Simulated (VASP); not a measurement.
# KPtO3 (Pm-3m) in VASP: single point with PBEsol

Aim: the single point of KPtO3 with PBEsol.

All numbers are computed with VASP 6.6.1; they aren't measurements. Logs are shortened: lines on timing, memory, paths and dates and some standing lists are left out, and cuts for length are marked.

## 1. The cell of the first run

It takes space group Pm-3m (No. 221, cubic). Conventional cell: a = 4.046 Å, b = 4.046 Å, c = 4.046 Å, α = 90.00°, β = 90.00°, γ = 90.00°. K (site symmetry m-3m) has 12 O at 2.86 Å and 8 Pt at 3.50 Å within 3.8 Å. Within 2.7 Å of Pt (site symmetry m-3m) lie 6 O at 2.02 Å. O (site symmetry 4/mmm) has 2 Pt at 2.02 Å within 2.7 Å.

## 2. Single point, PBEsol

Contents of INCAR:

```
SYSTEM = KPtO3
PREC     = Accurate       ! precision mode
ENCUT    = 520            ! plane-wave cutoff, eV
EDIFF    = 1E-7           ! SCF threshold, eV
ISMEAR   = -1             ! smearing method
SIGMA    = 0.1            ! smearing width, eV
LREAL    = .FALSE.        ! projectors in reciprocal space
LASPH    = .TRUE.         ! aspherical terms in the spheres
NELM     = 60             ! most SCF steps
ALGO     = Normal         ! electronic algorithm
ISIF     = 2              ! what is computed and relaxed
LWAVE    = .FALSE.        ! write WAVECAR
LCHARG   = .FALSE.        ! write CHGCAR
GGA      = PS             ! functional
NBANDS   = 26             ! bands
```

Contents of KPOINTS:

```
regular mesh
0
G
  6 6 6
  0 0 0
```

Contents of POSCAR:

```
KPtO3
1.0
    4.0464110000      0.0000000000      0.0000000000
    0.0000000000      4.0464110000      0.0000000000
    0.0000000000      0.0000000000      4.0464110000
K Pt O
1 1 3
Direct
    0.5000000000      0.5000000000      0.5000000000
    0.0000000000      0.0000000000      0.0000000000
    0.0000000000      0.5000000000      0.0000000000
    0.5000000000      0.0000000000      0.0000000000
    0.0000000000      0.0000000000      0.5000000000
```

Potentials or basis: VASP PAW PBE potentials, release 64 (K_sv, Pt, O).

Started as:

```bash
> cat potpaw_PBE.64/K_sv/POTCAR potpaw_PBE.64/Pt/POTCAR potpaw_PBE.64/O/POTCAR > POTCAR
> mpirun -np 1 vasp_std > vasp.out
```

OUTCAR:

```text
SYSTEM = KPtO3
   PREC = Accurate
   ENCUT = 520
   EDIFF = 1E-7
   ISMEAR = -1
   LREAL = .FALSE.
   LASPH = .TRUE.
   NELM = 60
   ISIF = 2
   GGA = PS

 ion  position               nearest neighbor table
   1  0.500  0.500  0.500-   3 2.86   4 2.86   5 2.86   3 2.86   4 2.86   4 2.86   5 2.86   4 2.86
                             3 2.86   5 2.86   3 2.86   5 2.86   2 3.50   2 3.50   2 3.50   2 3.50
   2  0.000  0.000  0.000-   3 2.02   4 2.02   5 2.02   5 2.02   3 2.02   4 2.02   1 3.50   1 3.50
                             1 3.50   1 3.50   1 3.50   1 3.50   1 3.50   1 3.50
   3  0.000  0.500  0.000-   2 2.02   2 2.02   1 2.86   1 2.86   1 2.86   1 2.86
   4  0.500  0.000  0.000-   2 2.02   2 2.02   1 2.86   1 2.86   1 2.86   1 2.86
   5  0.000  0.000  0.500-   2 2.02   2 2.02   1 2.86   1 2.86   1 2.86   1 2.86

  LATTYP: Found a simple cubic cell.
 ALAT       =     4.0464110000

  Lattice vectors:

 A1 = (   4.0464110000,   0.0000000000,   0.0000000000)
 A2 = (   0.0000000000,   4.0464110000,   0.0000000000)
 A3 = (   0.0000000000,   0.0000000000,   4.0464110000)

Analysis of symmetry for initial positions (statically):
=====================================================================
 Subroutine PRICEL returns:
 Original cell was already a primitive cell.

 Routine SETGRP: Setting up the symmetry group for a
 simple cubic supercell.

 Subroutine GETGRP returns: Found 48 space group operations
 (whereof 48 operations were pure point group operations)
 out of a pool of 48 trial point group operations.

The static configuration has the point symmetry O_h .

Analysis of symmetry for dynamics (positions and initial velocities):
=====================================================================
 Subroutine PRICEL returns:
 Original cell was already a primitive cell.

 Routine SETGRP: Setting up the symmetry group for a
 simple cubic supercell.

 Subroutine GETGRP returns: Found 48 space group operations
 (whereof 48 operations were pure point group operations)
 out of a pool of 48 trial point group operations.

The dynamic configuration has the point symmetry O_h .

 Subroutine INISYM returns: Found 48 space group operations
 (whereof 48 operations are pure point group operations),
 and found     1 'primitive' translations

----------------------------------------------------------------------------------------

                                     Primitive cell

  volume of cell :      66.2537

  direct lattice vectors                    reciprocal lattice vectors
     4.046411000  0.000000000  0.000000000     0.247132582  0.000000000  0.000000000
     0.000000000  4.046411000  0.000000000     0.000000000  0.247132582  0.000000000
     0.000000000  0.000000000  4.046411000     0.000000000  0.000000000  0.247132582

  length of vectors
     4.046411000  4.046411000  4.046411000     0.247132582  0.247132582  0.247132582

  position of ions in fractional coordinates (direct lattice)
     0.500000000  0.500000000  0.500000000
     0.000000000  0.000000000  0.000000000
     0.000000000  0.500000000  0.000000000
     0.500000000  0.000000000  0.000000000
     0.000000000  0.000000000  0.500000000

  ion indices of the primitive-cell ions
   primitive index   ion index
                 1           1
                 2           2
                 3           3
                 4           4
                 5           5

----------------------------------------------------------------------------------------

 KPOINTS: regular mesh

Automatic generation of k-mesh.
 Grid dimensions read from file:
 generate k-points for:    6    6    6

 Generating k-lattice:

  Cartesian coordinates                     Fractional coordinates (reciprocal lattice)
     0.041188764  0.000000000  0.000000000     0.166666667  0.000000000  0.000000000
     0.000000000  0.041188764  0.000000000     0.000000000  0.166666667  0.000000000
     0.000000000  0.000000000  0.041188764     0.000000000  0.000000000  0.166666667

  Length of vectors
     0.041188764  0.041188764  0.041188764

  Shift w.r.t. Gamma in fractional coordinates (k-lattice)
     0.000000000  0.000000000  0.000000000

 Subroutine IBZKPT returns following result:
 ===========================================

 Found     20 irreducible k-points:

 Following reciprocal coordinates:
            Coordinates               Weight
  0.000000  0.000000  0.000000      1.000000
  0.166667  0.000000  0.000000      6.000000
  0.333333  0.000000  0.000000      6.000000
  0.500000  0.000000  0.000000      3.000000
  0.166667  0.166667  0.000000     12.000000
  0.333333  0.166667  0.000000     24.000000
[... 12 lines left out ...]
  0.500000  0.500000  0.333333      6.000000
  0.500000  0.500000  0.500000      1.000000
   k-points           NKPTS =     20   k-points in BZ     NKDIM =     20   number of bands    NBANDS=     26
   number of dos      NEDOS =    301   number of ions     NIONS =      5
   total plane-waves  NPLWV =  27000
   dimension x,y,z NGX =    30 NGY =   30 NGZ =   30
   dimension x,y,z NGXF=    60 NGYF=   60 NGZF=   60
   ions per type =               1   1   3
   NGX,Y,Z   is equivalent  to a cutoff of  12.33, 12.33, 12.33 a.u.
   NGXF,Y,Z  is equivalent  to a cutoff of  24.65, 24.65, 24.65 a.u.
 SYSTEM =  KPtO3
   PREC   = accura    normal or accurate (medium, high low for compatibility)
   ISTART =      0    job   : 0-new  1-cont  2-samecut
   ICHARG =      2    charge: 1-file 2-atom 10-const
   ISPIN  =      1    spin polarized calculation?
   LNONCOLLINEAR =      F non collinear calculations
   LSORBIT =      F    spin-orbit coupling
   LASPH  =      T    aspherical Exc in radial PAW
   ENCUT  =  520.0 eV  38.22 Ry    6.18 a.u.   7.52  7.52  7.52*2*pi/ulx,y,z
   NELM   =     60;   NELMIN=  2; NELMDL= -5     # of ELM steps
   EDIFF  = 0.1E-06   stopping-criterion for ELM
   LREAL  =      F    real-space projection
   EDIFFG = 0.1E-05   stopping-criterion for IOM
   NSW    =      0    number of steps for IOM
   IBRION =     -1    ionic relax: 0-MD 1-quasi-New 2-CG
   NFREE  =      0    steps in history (QN), initial steepest desc. (CG)
   ISIF   =      2    stress and relaxation
   ISYM   =      2    0-nonsym 1-usesym 2-fastsym
   POTIM  = 0.5000    time-step for ionic-motion
   TEBEG  =    0.0;   TEEND  =   0.0 temperature during run
   PSTRESS=    0.0 pullay stress
   NELECT =      37.0000    total number of electrons
   NUPDOWN=      -1.0000    fix difference up-down
   EMIN   =  10.00;   EMAX   =-10.00  energy-range for DOS
   EFERMI =   0.00;   METHOD = LEGACY
   ISMEAR =    -1;   SIGMA  =   0.10  broadening in eV -4-tet -1-fermi 0-gaus
   EFERMI_NEDOS =   21; number of points for ismear=-14 and -15
   IALGO  =     38    algorithm
   IMIX   =      4    mixing-type and parameters
     AMIX     =   0.40;   BMIX     =  1.00
     AMIX_MAG =   1.60;   BMIX_MAG =  1.00
  volume/ion in A,a.u.               =      13.25        89.42
  Fermi-wavevector in a.u.,A,eV,Ry     =   1.348152  2.547637 24.728764  1.817513
  Thomas-Fermi vector in A             =   2.475844
   LORBIT       =      0    0 simple, 1 ext, 2 COOP (PROOUT), +10 PAW based schemes
   GGA     = PS    functional components
   LHFCALC =     F    Hartree Fock is set to
   AEXX    =    0.0000 exact exchange contribution
   IVDW    =     0    specifies the selected vdW correction
   LEPSILON=     F    determine dielectric tensor
   LRPA    =     F    only Hartree local field effects (RPA)
 non-spin polarized calculation
  energy-cutoff  :      520.00
  volume of cell :       66.25
 maximum number of plane-waves:      1804
   NGX = 15   NGY = 15   NGZ = 15

 number of electron      36.9999982 magnetization

 Free energy of the ion-electron system (eV)
  ---------------------------------------------------
  ext. energy  EPLUGINS =         0.00000000
  ---------------------------------------------------
  free energy    TOTEN  =       -26.78975729 eV

  energy without entropy =      -26.59554639  energy(sigma->0) =      -26.69265184

 E-fermi :   2.6875     XC(G=0): -10.8874

 val. band max:        2.6437192310   @ k =   0.5000   0.5000   0.0000
 cond. band min:       2.6939967930   @ k =   0.5000   0.3333   0.3333
 fundamental gap:      0.0502775621
 Fermi energy:         2.6874567010

 k-point     1 :       0.0000    0.0000    0.0000
  band No.  band energies     occupation
      1     -24.7515      2.00000
      2     -15.5578      2.00000
      3     -14.6609      2.00000
      4     -14.6609      2.00000
      5      -8.3570      2.00000
      6      -8.3570      2.00000
[... 18 lines left out ...]
     25      11.5169      0.00000
     26      13.1147      0.00000

 k-point     2 :       0.1667    0.0000    0.0000
  band No.  band energies     occupation
      1     -24.7464      2.00000
      2     -15.4902      2.00000
      3     -14.6565      2.00000
      4     -14.6042      2.00000
      5      -8.3469      2.00000
      6      -8.3469      2.00000
[... 18 lines left out ...]
     25      11.9240      0.00000
     26      13.0686      0.00000

 k-point     3 :       0.3333    0.0000    0.0000
  band No.  band energies     occupation
      1     -24.7360      2.00000
      2     -15.3951      2.00000
      3     -14.6471      2.00000
      4     -14.4214      2.00000
      5      -8.3264      2.00000
      6      -8.3264      2.00000
[... 18 lines left out ...]
     25      12.9699      0.00000
     26      13.3230      0.00000

 k-point     4 :       0.5000    0.0000    0.0000
  band No.  band energies     occupation
      1     -24.7308      2.00000
      2     -15.3672      2.00000
      3     -14.6426      2.00000
      4     -14.2924      2.00000
      5      -8.3162      2.00000
      6      -8.3162      2.00000
[... 18 lines left out ...]
     25      12.9217      0.00000
     26      13.3855      0.00000
[... 380 lines left out ...]
      1     -24.7092      2.00000
      2     -14.5834      2.00000
      3     -14.3693      2.00000
      4     -14.2931      2.00000
      5      -8.5161      2.00000
      6      -8.4804      2.00000
[... 18 lines left out ...]
     25      13.5173      0.00000
     26      13.5803      0.00000

 k-point    19 :       0.5000    0.5000    0.3333
  band No.  band energies     occupation
      1     -24.7059      2.00000
      2     -14.4620      2.00000
      3     -14.2830      2.00000
      4     -14.2830      2.00000
      5      -8.5275      2.00000
      6      -8.5275      2.00000
[... 18 lines left out ...]
     25      13.2824      0.00000
     26      13.9341      0.00000

 k-point    20 :       0.5000    0.5000    0.5000
  band No.  band energies     occupation
      1     -24.7026      2.00000
      2     -14.2654      2.00000
      3     -14.2654      2.00000
      4     -14.2654      2.00000
      5      -8.5832      2.00000
      6      -8.5832      2.00000
[... 18 lines left out ...]
     25      13.1023      0.00000
     26      14.5339      0.00000

------------------------ aborting loop because EDIFF is reached ----------------------------------------

  FORCE on cell =-STRESS in cart. coord.  units (eV):
  Direction    XX          YY          ZZ          XY          YZ          ZX
  --------------------------------------------------------------------------------------
  -------------------------------------------------------------------------------------
  Total       -2.9127422     -2.9127422     -2.9127422      0.0000000      0.0000000     -0.0000000
  in kB      -70.4372916    -70.4372916    -70.4372916      0.0000000      0.0000000     -0.0000000
  external PRESSURE =     -70.4372916 kB  Pullay stress =       0.0000000 kB

 VOLUME and BASIS-vectors are now :
 -----------------------------------------------------------------------------
  energy-cutoff  :      520.00
  volume of cell :       66.25
      direct lattice vectors                 reciprocal lattice vectors
     4.046411000  0.000000000  0.000000000     0.247132582  0.000000000  0.000000000
     0.000000000  4.046411000  0.000000000     0.000000000  0.247132582  0.000000000
     0.000000000  0.000000000  4.046411000     0.000000000  0.000000000  0.247132582

 POSITION                                       TOTAL-FORCE (eV/Angst)
 -----------------------------------------------------------------------------------
      2.02321      2.02321      2.02321         0.000000      0.000000      0.000000
      0.00000      0.00000      0.00000         0.000000      0.000000      0.000000
      0.00000      2.02321      0.00000         0.000000      0.000000      0.000000
      2.02321      0.00000      0.00000         0.000000      0.000000      0.000000
      0.00000      0.00000      2.02321         0.000000      0.000000      0.000000
 -----------------------------------------------------------------------------------
    total drift:                                0.000000     -0.000000      0.000000

  FREE ENERGIE OF THE ION-ELECTRON SYSTEM (eV)
  ---------------------------------------------------
  free  energy   TOTEN  =       -26.7897572852 eV

  energy  without entropy=      -26.5955463911  energy(sigma->0) =      -26.69265184
```

It took 63 s on 1 thread of Intel Xeon 8259CL, shared host; peak memory 0.19 GiB.

What came out:

```
Free energy : -26.7898 eV
Pressure    : -7.0 GPa
```

Caveat: the PAW data sets were made with another functional, which shifts forces and pressure a little; spin-orbit coupling is left out, which moves the levels of the heavy elements; an odd number of electrons without spin polarisation forces a metal; a magnetic or distorted state may lie lower.
